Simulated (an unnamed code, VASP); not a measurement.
# Cross-check of BiTeI between VASP and the unnamed code

Wanted: the spread between two codes on one cell, functional and k mesh. The cell is taken from a series of runs on this material, whose earlier steps may have relaxed, scaled, displaced or heated it; both programs get it as it stands.

Program: the unnamed code. Level of theory: plane waves, with VASP 6.6.1 beside it; HF with an exact-exchange share of 1. Results are calculated unless marked as measured.

**1. The starting structure**

Symmetry: P3m1, No. 156, trigonal system. The conventional cell has a = 4.339 Å, b = 4.339 Å, c = 6.854 Å, α = 90.00°, β = 90.00°, γ = 120.00°. Nearest to Bi lie 3 Te at 3.02 Å and 3 I at 3.25 Å. Te has 3 Bi at 3.02 Å nearest. Nearest to I lie 3 Bi at 3.25 Å. Farther neighbours and most contacts between anions are not listed.

**2. VASP: single point, HF with an exact-exchange share of 1**

A single point takes one fixed geometry, so differences don't come from the geometry; what else differs is listed under the comparison.

Lines of VASP's logs that name or quote its potential files are left out.

The run reads the wave functions of an earlier VASP run, which isn't shown here.

Input file INCAR:

```
SYSTEM = BiTeI
PREC = Accurate
ENCUT = 400
EDIFF = 1E-06
NELM = 100
ISMEAR = 0
SIGMA = 0.01
LREAL = .FALSE.
ALGO = Normal
LHFCALC = .TRUE.
AEXX = 1
GGA = PE
ALDAC = 0
AGGAC = 0
LASPH = .TRUE.
NBANDS = 20
PRECFOCK = Fast
LORBIT = 11
LWAVE = .FALSE.
LCHARG = .FALSE.
KPAR = 8
ISIF = 2
```

Input file POSCAR:

```
BiTeI
1.0
    4.3391000000      0.0000000000      0.0000000000
   -2.1695500000      3.7577710000      0.0000000000
    0.0000000000      0.0000000000      6.8540000000
Bi Te I
1 1 1
Direct
    0.0000000000      0.0000000000      0.9210369620
    0.6666666667      0.3333333333      0.6749445751
    0.3333333333      0.6666666667      0.2233184529
```

Input file KPOINTS:

```
Automatic mesh
0
Gamma
6 6 2
0 0 0
```

The projector-augmented-wave data sets are Bi_d, Te and I (PBE family, release 64).

Started as:

```bash
mpirun -np 8 vasp_std
```

Numbers of over 12 decimals in the logs are rounded to 6 here.

What it wrote:

```text
[banner, memory and clock lines left out]
running    8 mpi-ranks, on    1 nodes
 distrk:  each k-point on    1 cores,    8 groups
 distr:  one band on    1 cores,    1 groups

 POSCAR found type information on POSCAR BiTeI
 POSCAR found :  3 types and       3 ions
|                                                                             |
|           W    W    AA    RRRRR   N    N  II  N    N   GGGG   !!!           |
|           W    W   A  A   R    R  NN   N  II  NN   N  G    G  !!!           |
|           W    W  A    A  R    R  N N  N  II  N N  N  G       !!!           |
|           W WW W  AAAAAA  RRRRR   N  N N  II  N  N N  G  GGG   !            |
|           WW  WW  A    A  R   R   N   NN  II  N   NN  G    G                |
|           W    W  A    A  R    R  N    N  II  N    N   GGGG   !!!           |
|                                                                             |
|     For optimal performance we recommend to set                             |
|       NCORE = 2 up to number-of-cores-per-socket                            |
|     NCORE specifies how many cores store one orbital (NPAR=cpu/NCORE).      |
|     This setting can greatly improve the performance of VASP for DFT.       |
|     The default, NCORE=1 might be grossly inefficient on modern             |
|     multi-core architectures or massively parallel machines. Do your        |
|     Unfortunately you need to use the default for GW and RPA                |
|     calculations (for HF NCORE is supported but not extensively tested      |
|     yet).                                                                   |
|                                                                             |

 LDA part: xc-table for (Slater+PW92), standard interpolation
 found WAVECAR, reading the header
 POSCAR, INCAR and KPOINTS ok, starting setup
 FFT: planning ... GRIDC
 FFT: planning ... GRID_SOFT
 FFT: planning ... GRID
 reading WAVECAR
 the WAVECAR file was read successfully
 initial charge from wavefunction
 entering main loop
       N       E                     dE             d eps       ncg     rms          rms(c)
DAV:   1    -0.225608972914E+02   -0.22561E+02   -0.27220E+01   740   0.319E+01    0.152E+02
DAV:   2    -0.236100334465E+02   -0.10491E+01   -0.32594E+00   960   0.129E+01    0.194E+02
DAV:   3    -0.236255218581E+02   -0.15488E-01   -0.33529E-01   836   0.397E+00    0.170E+02
DAV:   4    -0.235735577467E+02    0.51964E-01   -0.12385E-01   716   0.213E+00    0.129E+02
DAV:   5    -0.235695760386E+02    0.39817E-02   -0.10746E-01   660   0.156E+00    0.920E+01
DAV:   6    -0.235813573025E+02   -0.11781E-01   -0.67544E-02   732   0.130E+00    0.683E+01
DAV:   7    -0.235837075381E+02   -0.23502E-02   -0.24226E-02   792   0.891E-01    0.463E+01
DAV:   8    -0.235795217944E+02    0.41857E-02   -0.68938E-03   652   0.660E-01    0.286E+01
DAV:   9    -0.235770890834E+02    0.24327E-02   -0.65289E-03   632   0.545E-01    0.163E+01
DAV:  10    -0.235776329492E+02   -0.54387E-03   -0.63949E-03   624   0.388E-01    0.889E+00
DAV:  11    -0.235786386595E+02   -0.10057E-02   -0.35474E-03   644   0.268E-01    0.474E+00
DAV:  12    -0.235788228206E+02   -0.18416E-03   -0.10871E-03   776   0.177E-01    0.254E+00
DAV:  13    -0.235785794728E+02    0.24335E-03   -0.33731E-04   716   0.141E-01    0.149E+00
DAV:  14    -0.235784424948E+02    0.13698E-03   -0.38272E-04   656   0.124E-01    0.106E+00
DAV:  15    -0.235784742627E+02   -0.31768E-04   -0.36512E-04   648   0.918E-02    0.818E-01
DAV:  16    -0.235785282271E+02   -0.53964E-04   -0.18928E-04   720   0.632E-02    0.562E-01
DAV:  17    -0.235785356714E+02   -0.74443E-05   -0.51266E-05   664   0.405E-02    0.285E-01
DAV:  18    -0.235785222688E+02    0.13403E-04   -0.16869E-05   704   0.315E-02    0.143E-01
DAV:  19    -0.235785160701E+02    0.61987E-05   -0.21358E-05   676   0.281E-02    0.211E-01
DAV:  20    -0.235785184695E+02   -0.23994E-05   -0.20213E-05   712   0.214E-02    0.289E-01
DAV:  21    -0.235785213117E+02   -0.28422E-05   -0.96606E-06   632   0.149E-02    0.279E-01
DAV:  22    -0.235785215181E+02   -0.20635E-06   -0.21116E-06   412   0.954E-03
   1 F= -.23578522E+02 E0= -.23578522E+02  d E =-.406289E-95
```

From OUTCAR (step 2):

```text
ion  position               nearest neighbor table
   1  0.000  0.000  0.921-   2 3.02   2 3.02   2 3.02   3 3.25   3 3.25   3 3.25
   2  0.667  0.333  0.675-   1 3.02   1 3.02   1 3.02
   3  0.333  0.667  0.223-   1 3.25   1 3.25   1 3.25

  LATTYP: Found a hexagonal cell.
 ALAT       =     4.3391000000
 C/A-ratio  =     1.5795902376

 Subroutine GETGRP returns: Found  6 space group operations
 (whereof  6 operations were pure point group operations)

The static configuration has the point symmetry C_3v.

 Found     14 irreducible k-points:

   k-points           NKPTS =     14   k-points in BZ     NKDIM =     72   number of bands    NBANDS=     20

   dimension x,y,z NGX =    28 NGY =   28 NGZ =   48
   dimension x,y,z NGXF=    56 NGYF=   56 NGZF=   96

   ENCUT  =  400.0 eV  29.40 Ry    5.42 a.u.   7.08  7.08 11.18*2*pi/ulx,y,z

   NELECT =      28.0000    total number of electrons

 k-points in reciprocal lattice and weights: Automatic mesh
   0.00000000  0.00000000  0.00000000       0.014
   0.16666667  0.00000000  0.00000000       0.083
   0.33333333  0.00000000  0.00000000       0.083
   0.50000000  0.00000000  0.00000000       0.042
   0.16666667  0.16666667  0.00000000       0.083
   0.33333333  0.16666667  0.00000000       0.167
   0.33333333  0.33333333  0.00000000       0.028
   0.00000000  0.00000000  0.50000000       0.014
   0.16666667  0.00000000  0.50000000       0.083
[...]
0.33333333  0.16666667  0.50000000       0.167
   0.33333333  0.33333333  0.50000000       0.028

  exchange ACFDT corr.  =         0.00000000  see jH, gK, PRB 81, 115126

 average (electrostatic) potential at core
       1 -80.1706       2 -70.5139       3 -73.5113

 E-fermi :   3.0487

 k-point     1 :       0.0000    0.0000    0.0000
  band No.  band energies     occupation
    ...
     10       0.3138      2.00000
     11       0.3138      2.00000
     12       1.1412      2.00000
     13       1.1412      2.00000
     14       1.6151      2.00000
     15       9.4594      0.00000
     16      10.0519      0.00000
     17      10.0519      0.00000
     18      14.1347      0.00000
     19      15.0518      0.00000
    ...

 k-point     2 :       0.1667    0.0000    0.0000
  band No.  band energies     occupation
    ...
     10      -0.6356      2.00000
     11      -0.3422      2.00000
     12       1.2373      2.00000
     13       1.2373      2.00000
     14       2.2806      2.00000
     15       9.5420      0.00000
     16      10.3798      0.00000
     17      10.4605      0.00000
     18      14.1390      0.00000
     19      15.1211      0.00000
    ...

 k-point     3 :       0.3333    0.0000    0.0000
  band No.  band energies     occupation
    ...
     10      -2.0376      2.00000
     11      -1.1891      2.00000
     12       0.2458      2.00000
     13       1.0929      2.00000
     14       1.8861      2.00000
     15       9.6666      0.00000
     16      10.6853      0.00000
     17      11.8426      0.00000
     18      12.9752      0.00000
     19      16.1334      0.00000
    ...

  Total        2.4054005      2.4054007      2.5088623     -0.0000000     -0.0000000      0.0000000
  in kB       34.4844984     34.4845016     35.9677549     -0.0000000     -0.0000000      0.0000000
  external PRESSURE =      34.9789183 kB  Pullay stress =       0.0000000 kB

  energy-cutoff  :      400.00
  volume of cell :      111.76
      direct lattice vectors                 reciprocal lattice vectors
     4.339100000  0.000000000  0.000000000     0.230462538  0.133057602  0.000000000
    -2.169550000  3.757771000  0.000000000     0.000000000  0.266115205  0.000000000
     0.000000000  0.000000000  6.854000000     0.000000000  0.000000000  0.145900204

 POSITION                                       TOTAL-FORCE (eV/Angst)
 -----------------------------------------------------------------------------------
      0.00000      0.00000      6.31279         0.000000     -0.000000     -0.756556
      2.16955      1.25259      4.62607         0.000000     -0.000000      0.537859
     -0.00000      2.50518      1.53062        -0.000000      0.000000      0.218697
 -----------------------------------------------------------------------------------
    total drift:                               -0.000000     -0.000001      0.002157

  FREE ENERGIE OF THE ION-ELECTRON SYSTEM (eV)
  ---------------------------------------------------
  free  energy   TOTEN  =       -23.5785215181 eV

  energy  without entropy=      -23.5785215181  energy(sigma->0) =      -23.57852152

 total charge
# of ion       s       p       d       tot
------------------------------------------
    1        1.808   0.925   9.968  12.701
    2        1.255   3.126   0.024   4.405
    3        1.513   3.145   0.012   4.670
--------------------------------------------------
tot          4.577   7.195  10.003  21.775

[... 3 further parts left out ...]
```

The gap is read on the k-mesh alone, so it is an upper bound where the band edges lie off the mesh. The k-mesh is coarse for unscreened exact exchange, which converges slowly with it. The PAW data sets were made with PBE, which is usual practice but a small mismatch for other functionals.

[end of part 1 of 2]

[Lines on the potential files, build, host, timing and source positions are cut from VASP's logs without a mark.]

[Logs are printed without paths, hosts, clocks, repeated set-up lines and the standing remarks that a program may print on its own settings, such as how far it seeks lower states.]

[Hosts, paths, dates, database ids (printed as entryN), source tags and the programs' standing remarks are cut or masked in the printed files.]

[VASP runs that did not converge can be left out without a line of their own.]
